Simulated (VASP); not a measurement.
# CePb3 (Pm-3m) in VASP: single point with PBEsol

Aim: the single point of CePb3 with PBEsol.

Everything below comes from runs of VASP 6.6.1. Logs are shortened: lines on timing, memory, paths and dates and some standing lists are left out, and cuts for length are marked.

### 1 The cell of the first run

The structure is cubic, space group Pm-3m (No. 221). The conventional cell has a = 4.959 Å, b = 4.959 Å, c = 4.959 Å, α = 90.00°, β = 90.00°, γ = 90.00°. Within 4.6 Å of Pb (site symmetry 4/mmm) lie 8 Pb at 3.51 Å and 4 Ce at 3.51 Å. Within 4.6 Å of Ce (site symmetry m-3m) lie 12 Pb at 3.51 Å.

### 2 Single point, PBEsol, collinear spin, ferromagnetic start

File INCAR:

```
SYSTEM = CePb3
  PREC = Accurate
  ENCUT = 520
  EDIFF = 1E-6
  ISMEAR = -1
  SIGMA = 0.05
  LREAL = .False.
  LASPH = .True.
  NELM = 150
  ALGO = Normal
  ISIF = 2
  LWAVE = .False.
  LCHARG = .True.
  ISPIN = 2
  MAGMOM = 0 0 0 1
  LORBIT = 11
  LMAXMIX = 6
  GGA = PS
  LELF = .True.
  LVHAR = .True.
  NBANDS = 39
```

File KPOINTS:

```
Automatic mesh
0
Gamma
  6 6 6
  0 0 0
```

File POSCAR:

```
CePb3
1.0
    4.9593967683      0.0000000000      0.0000000000
    0.0000000000      4.9593967683      0.0000000000
    0.0000000000      0.0000000000      4.9593967683
Pb Ce
3 1
Direct
    0.5000000000      0.5000000000      0.0000000000
    0.5000000000      0.0000000000      0.5000000000
    0.0000000000      0.5000000000      0.5000000000
    0.0000000000      0.0000000000      0.0000000000
```

Potentials or basis: VASP PAW PBE potentials, release 64 (Pb_d, Ce).

Command:

```sh
$ cat potpaw_PBE.64/Pb_d/POTCAR potpaw_PBE.64/Ce/POTCAR > POTCAR
$ mpirun -np 1 vasp_std > vasp.out
```

OUTCAR:

```text
SYSTEM = CePb3
   PREC = Accurate
   ENCUT = 520
   EDIFF = 1E-6
   ISMEAR = -1
   LREAL = .False.
   LASPH = .True.
   NELM = 150
   ISIF = 2
   ISPIN = 2
   LORBIT = 11
   GGA = PS

 ion  position               nearest neighbor table
   1  0.500  0.500  0.000-   2 3.51   3 3.51   4 3.51   2 3.51   3 3.51   2 3.51   4 3.51   2 3.51
                             3 3.51   4 3.51   3 3.51   4 3.51
   2  0.500  0.000  0.500-   1 3.51   3 3.51   4 3.51   1 3.51   4 3.51   1 3.51   3 3.51   1 3.51
                             3 3.51   4 3.51   4 3.51   3 3.51
   3  0.000  0.500  0.500-   1 3.51   2 3.51   4 3.51   1 3.51   4 3.51   2 3.51   4 3.51   4 3.51
                             1 3.51   2 3.51   1 3.51   2 3.51
   4  0.000  0.000  0.000-   1 3.51   2 3.51   3 3.51   2 3.51   3 3.51   1 3.51   3 3.51   3 3.51
                             1 3.51   2 3.51   2 3.51   1 3.51

  LATTYP: Found a simple cubic cell.
 ALAT       =     4.9593967683

  Lattice vectors:

 A1 = (   4.9593967683,   0.0000000000,   0.0000000000)
 A2 = (   0.0000000000,   4.9593967683,   0.0000000000)
 A3 = (   0.0000000000,   0.0000000000,   4.9593967683)

Analysis of symmetry for initial positions (statically):
=====================================================================
 Subroutine PRICEL returns:
 Original cell was already a primitive cell.

 Routine SETGRP: Setting up the symmetry group for a
 simple cubic supercell.

 Subroutine GETGRP returns: Found 48 space group operations
 (whereof 48 operations were pure point group operations)
 out of a pool of 48 trial point group operations.

The static configuration has the point symmetry O_h .

Analysis of symmetry for dynamics (positions and initial velocities):
=====================================================================
 Subroutine PRICEL returns:
 Original cell was already a primitive cell.

 Routine SETGRP: Setting up the symmetry group for a
 simple cubic supercell.

 Subroutine GETGRP returns: Found 48 space group operations
 (whereof 48 operations were pure point group operations)
 out of a pool of 48 trial point group operations.

The dynamic configuration has the point symmetry O_h .

Analysis of structural, dynamic, and magnetic symmetry:
=====================================================================
 Subroutine PRICEL returns:
 Original cell was already a primitive cell.

 Routine SETGRP: Setting up the symmetry group for a
 simple cubic supercell.

 Subroutine GETGRP returns: Found 48 space group operations
 (whereof 48 operations were pure point group operations)
 out of a pool of 48 trial point group operations.

The overall configuration has the point symmetry O_h .

 Subroutine INISYM returns: Found 48 space group operations
 (whereof 48 operations are pure point group operations),
 and found     1 'primitive' translations

----------------------------------------------------------------------------------------

                                     Primitive cell

  volume of cell :     121.9794

  direct lattice vectors                    reciprocal lattice vectors
     4.959396768  0.000000000  0.000000000     0.201637426  0.000000000  0.000000000
     0.000000000  4.959396768  0.000000000     0.000000000  0.201637426  0.000000000
     0.000000000  0.000000000  4.959396768     0.000000000  0.000000000  0.201637426

  length of vectors
     4.959396768  4.959396768  4.959396768     0.201637426  0.201637426  0.201637426

  position of ions in fractional coordinates (direct lattice)
     0.500000000  0.500000000  0.000000000
     0.500000000  0.000000000  0.500000000
     0.000000000  0.500000000  0.500000000
     0.000000000  0.000000000  0.000000000

  ion indices of the primitive-cell ions
   primitive index   ion index
                 1           1
                 2           2
                 3           3
                 4           4

----------------------------------------------------------------------------------------

 KPOINTS: Automatic mesh

Automatic generation of k-mesh.
 Grid dimensions read from file:
 generate k-points for:    6    6    6

 Generating k-lattice:

  Cartesian coordinates                     Fractional coordinates (reciprocal lattice)
     0.033606238  0.000000000  0.000000000     0.166666667  0.000000000  0.000000000
     0.000000000  0.033606238  0.000000000     0.000000000  0.166666667  0.000000000
     0.000000000  0.000000000  0.033606238     0.000000000  0.000000000  0.166666667

  Length of vectors
     0.033606238  0.033606238  0.033606238

  Shift w.r.t. Gamma in fractional coordinates (k-lattice)
     0.000000000  0.000000000  0.000000000

 Subroutine IBZKPT returns following result:
 ===========================================

 Found     20 irreducible k-points:

 Following reciprocal coordinates:
            Coordinates               Weight
  0.000000  0.000000  0.000000      1.000000
  0.166667  0.000000  0.000000      6.000000
  0.333333  0.000000  0.000000      6.000000
  0.500000  0.000000  0.000000      3.000000
  0.166667  0.166667  0.000000     12.000000
  0.333333  0.166667  0.000000     24.000000
[... 12 lines left out ...]
  0.500000  0.500000  0.333333      6.000000
  0.500000  0.500000  0.500000      1.000000
   k-points           NKPTS =     20   k-points in BZ     NKDIM =     20   number of bands    NBANDS=     39
   number of dos      NEDOS =    301   number of ions     NIONS =      4
   total plane-waves  NPLWV =  64000
   dimension x,y,z NGX =    40 NGY =   40 NGZ =   40
   dimension x,y,z NGXF=    80 NGYF=   80 NGZF=   80
   ions per type =               3   1
   NGX,Y,Z   is equivalent  to a cutoff of  13.41, 13.41, 13.41 a.u.
   NGXF,Y,Z  is equivalent  to a cutoff of  26.82, 26.82, 26.82 a.u.
 SYSTEM =  CePb3
   PREC   = accura    normal or accurate (medium, high low for compatibility)
   ISTART =      0    job   : 0-new  1-cont  2-samecut
   ICHARG =      2    charge: 1-file 2-atom 10-const
   ISPIN  =      2    spin polarized calculation?
   LNONCOLLINEAR =      F non collinear calculations
   LSORBIT =      F    spin-orbit coupling
   LASPH  =      T    aspherical Exc in radial PAW
   ENCUT  =  520.0 eV  38.22 Ry    6.18 a.u.   9.22  9.22  9.22*2*pi/ulx,y,z
   NELM   =    150;   NELMIN=  2; NELMDL= -5     # of ELM steps
   EDIFF  = 0.1E-05   stopping-criterion for ELM
   LREAL  =      F    real-space projection
   EDIFFG = 0.1E-04   stopping-criterion for IOM
   NSW    =      0    number of steps for IOM
   IBRION =     -1    ionic relax: 0-MD 1-quasi-New 2-CG
   NFREE  =      0    steps in history (QN), initial steepest desc. (CG)
   ISIF   =      2    stress and relaxation
   ISYM   =      2    0-nonsym 1-usesym 2-fastsym
   POTIM  = 0.5000    time-step for ionic-motion
   TEBEG  =    0.0;   TEEND  =   0.0 temperature during run
   PSTRESS=    0.0 pullay stress
   NELECT =      54.0000    total number of electrons
   NUPDOWN=      -1.0000    fix difference up-down
   EMIN   =  10.00;   EMAX   =-10.00  energy-range for DOS
   EFERMI =   0.00;   METHOD = LEGACY
   ISMEAR =    -1;   SIGMA  =   0.05  broadening in eV -4-tet -1-fermi 0-gaus
   EFERMI_NEDOS =   21; number of points for ismear=-14 and -15
   IALGO  =     38    algorithm
   IMIX   =      4    mixing-type and parameters
     AMIX     =   0.40;   BMIX     =  1.00
     AMIX_MAG =   1.60;   BMIX_MAG =  1.00
  volume/ion in A,a.u.               =      30.49       205.79
  Fermi-wavevector in a.u.,A,eV,Ry     =   1.247701  2.357813 21.180979  1.556758
  Thomas-Fermi vector in A             =   2.381821
   LORBIT       =     11    0 simple, 1 ext, 2 COOP (PROOUT), +10 PAW based schemes
   GGA     = PS    functional components
   LHFCALC =     F    Hartree Fock is set to
   AEXX    =    0.0000 exact exchange contribution
   IVDW    =     0    specifies the selected vdW correction
   LEPSILON=     F    determine dielectric tensor
   LRPA    =     F    only Hartree local field effects (RPA)
 spin polarized calculation
  energy-cutoff  :      520.00
  volume of cell :      121.98
 maximum number of plane-waves:      3328
 NGX is ok and might be reduce to    40
   NGX = 19   NGY = 19   NGZ = 19

 number of electron      53.9999995 magnetization       1.0113240

 Free energy of the ion-electron system (eV)
  ---------------------------------------------------
  ext. energy  EPLUGINS =         0.00000000
  ---------------------------------------------------
  free energy    TOTEN  =       -19.92154208 eV

  energy without entropy =      -19.86262170  energy(sigma->0) =      -19.89208189

 E-fermi :   7.2981     XC(G=0): -10.4181

 val. band max:        7.2951272716   @ k =   0.5000   0.1667   0.1667
 cond. band min:       7.3065448794   @ k =   0.3333   0.0000   0.0000
 fundamental gap:      0.0114176078
 Fermi energy:         7.2981479778

 spin component 1

 k-point     1 :       0.0000    0.0000    0.0000
  band No.  band energies     occupation
      1     -27.7584      1.00000
      2     -10.5531      1.00000
      3     -10.5531      1.00000
      4     -10.5531      1.00000
      5      -9.6063      1.00000
      6      -9.6063      1.00000
[... 31 lines left out ...]
     38       9.6640      0.00000
     39       9.6802      0.00000

 k-point     2 :       0.1667    0.0000    0.0000
  band No.  band energies     occupation
      1     -27.7579      1.00000
      2     -10.5896      1.00000
      3     -10.5708      1.00000
      4     -10.5708      1.00000
      5      -9.6022      1.00000
      6      -9.5768      1.00000
[... 745 lines left out ...]
     38      10.1480      0.00000
     39      10.3765      0.00000

 k-point    20 :       0.5000    0.5000    0.5000
  band No.  band energies     occupation
      1     -27.7545      1.00000
      2     -10.5967      1.00000
      3     -10.5967      1.00000
      4     -10.5967      1.00000
      5      -9.5229      1.00000
      6      -9.5229      1.00000
[... 31 lines left out ...]
     38      10.2152      0.00000
     39      10.2152      0.00000
 Fermi energy:         7.2981479778

 spin component 2

 k-point     1 :       0.0000    0.0000    0.0000
  band No.  band energies     occupation
      1     -27.3455      1.00000
      2     -10.2273      1.00000
      3     -10.2273      1.00000
      4     -10.2273      1.00000
      5      -9.6039      1.00000
      6      -9.6039      1.00000
[... 31 lines left out ...]
     38       9.7628      0.00000
     39       9.8743      0.00000

 k-point     2 :       0.1667    0.0000    0.0000
  band No.  band energies     occupation
      1     -27.3451      1.00000
      2     -10.2725      1.00000
      3     -10.2536      1.00000
      4     -10.2536      1.00000
      5      -9.5998      1.00000
      6      -9.5724      1.00000
[... 745 lines left out ...]
     38      10.3214      0.00000
     39      10.5165      0.00000

 k-point    20 :       0.5000    0.5000    0.5000
  band No.  band energies     occupation
      1     -27.3414      1.00000
      2     -10.2732      1.00000
      3     -10.2732      1.00000
      4     -10.2732      1.00000
      5      -9.5209      1.00000
      6      -9.5209      1.00000
[... 31 lines left out ...]
     38      10.3970      0.00000
     39      10.3970      0.00000

------------------------ aborting loop because EDIFF is reached ----------------------------------------

  FORCE on cell =-STRESS in cart. coord.  units (eV):
  Direction    XX          YY          ZZ          XY          YZ          ZX
  --------------------------------------------------------------------------------------
  -------------------------------------------------------------------------------------
  Total       -3.2225406     -3.2225406     -3.2225406     -0.0000000     -0.0000000     -0.0000000
  in kB      -42.3274807    -42.3274807    -42.3274807     -0.0000000     -0.0000000     -0.0000000
  external PRESSURE =     -42.3274807 kB  Pullay stress =       0.0000000 kB

 VOLUME and BASIS-vectors are now :
 -----------------------------------------------------------------------------
  energy-cutoff  :      520.00
  volume of cell :      121.98
      direct lattice vectors                 reciprocal lattice vectors
     4.959396768  0.000000000  0.000000000     0.201637426  0.000000000  0.000000000
     0.000000000  4.959396768  0.000000000     0.000000000  0.201637426  0.000000000
     0.000000000  0.000000000  4.959396768     0.000000000  0.000000000  0.201637426

 POSITION                                       TOTAL-FORCE (eV/Angst)
 -----------------------------------------------------------------------------------
      2.47970      2.47970      0.00000         0.000000      0.000000      0.000000
      2.47970      0.00000      2.47970         0.000000      0.000000      0.000000
      0.00000      2.47970      2.47970         0.000000      0.000000      0.000000
      0.00000      0.00000      0.00000         0.000000      0.000000      0.000000
 -----------------------------------------------------------------------------------
    total drift:                               -0.000000     -0.000000     -0.000000

  FREE ENERGIE OF THE ION-ELECTRON SYSTEM (eV)
  ---------------------------------------------------
  free  energy   TOTEN  =       -19.9215420824 eV

  energy  without entropy=      -19.8626217031  energy(sigma->0) =      -19.89208189

 total charge

# of ion       s       p       d       f       tot
--------------------------------------------------
    1        1.333   0.864   9.800   0.000  11.997
    2        1.333   0.864   9.800   0.000  11.997
    3        1.333   0.864   9.800   0.000  11.997
    4        2.026   5.661   0.738   1.122   9.547
--------------------------------------------------
tot          6.025   8.253  30.138   1.122  45.537

 magnetization (x)

# of ion       s       p       d       f       tot
--------------------------------------------------
    1       -0.001   0.012   0.001   0.000   0.011
    2       -0.001   0.012   0.001   0.000   0.011
    3       -0.001   0.012   0.001   0.000   0.011
    4       -0.002  -0.002   0.028   0.832   0.856
--------------------------------------------------
tot         -0.006   0.034   0.030   0.832   0.890
```

It took 3.2 min on 1 thread of Intel Xeon Platinum 8375C at 2.90GHz (Ice Lake), shared host; peak memory 0.38 GiB.

Results:

| Quantity | Value |
| --- | --- |
| Free energy | -19.9215 eV |
| Pressure | -4.2 GPa |
| Net moment | 1.01 μB per cell |
| Site moments | Pb +0.01; Ce +0.86 μB |
| Valence electrons inside the program's atomic spheres | Pb 12.00; Ce 9.55 |

Levels at points of the mesh, in eV from the Fermi level:
Spin up:
| k point | band 25 | band 26 | band 27 | band 28 | band 29 | band 30 | band 31 | band 32 |
| --- | --- | --- | --- | --- | --- | --- | --- | --- |
| (0.00, 0.00, 0.00) | -2.33 | -0.17 | -0.17 | -0.17 | 0.36 | 0.42 | 0.42 | 0.42 |
| (0.50, 0.00, 0.00) | -1.61 | -0.40 | -0.32 | -0.32 | 0.13 | 0.24 | 0.27 | 0.27 |
| (0.50, 0.50, 0.00) | -1.23 | -1.04 | -0.20 | -0.20 | -0.06 | 0.16 | 0.24 | 0.24 |
| (0.50, 0.50, 0.50) | -2.60 | -2.60 | 0.08 | 0.08 | 0.08 | 0.28 | 0.28 | 0.28 |
Spin down:
| k point | band 24 | band 25 | band 26 | band 27 | band 28 | band 29 |
| --- | --- | --- | --- | --- | --- | --- |
| (0.00, 0.00, 0.00) | -2.29 | -2.29 | 0.40 | 0.40 | 0.40 | 0.72 |
| (0.50, 0.00, 0.00) | -2.20 | -1.53 | -0.33 | -0.03 | -0.03 | 0.46 |
| (0.50, 0.50, 0.00) | -1.14 | -1.14 | -1.03 | 0.10 | 0.16 | 0.16 |
| (0.50, 0.50, 0.50) | -2.54 | -2.54 | -2.54 | 0.70 | 0.70 | 0.70 |

Caveat: the magnetic or orbital state may not be the lowest; the cell stands under tension; the PAW data sets were made with another functional, which shifts forces and pressure a little; spin-orbit coupling is left out, which moves the levels of the heavy elements; semilocal functionals describe open f shells poorly, which spoils levels, moments and volumes.
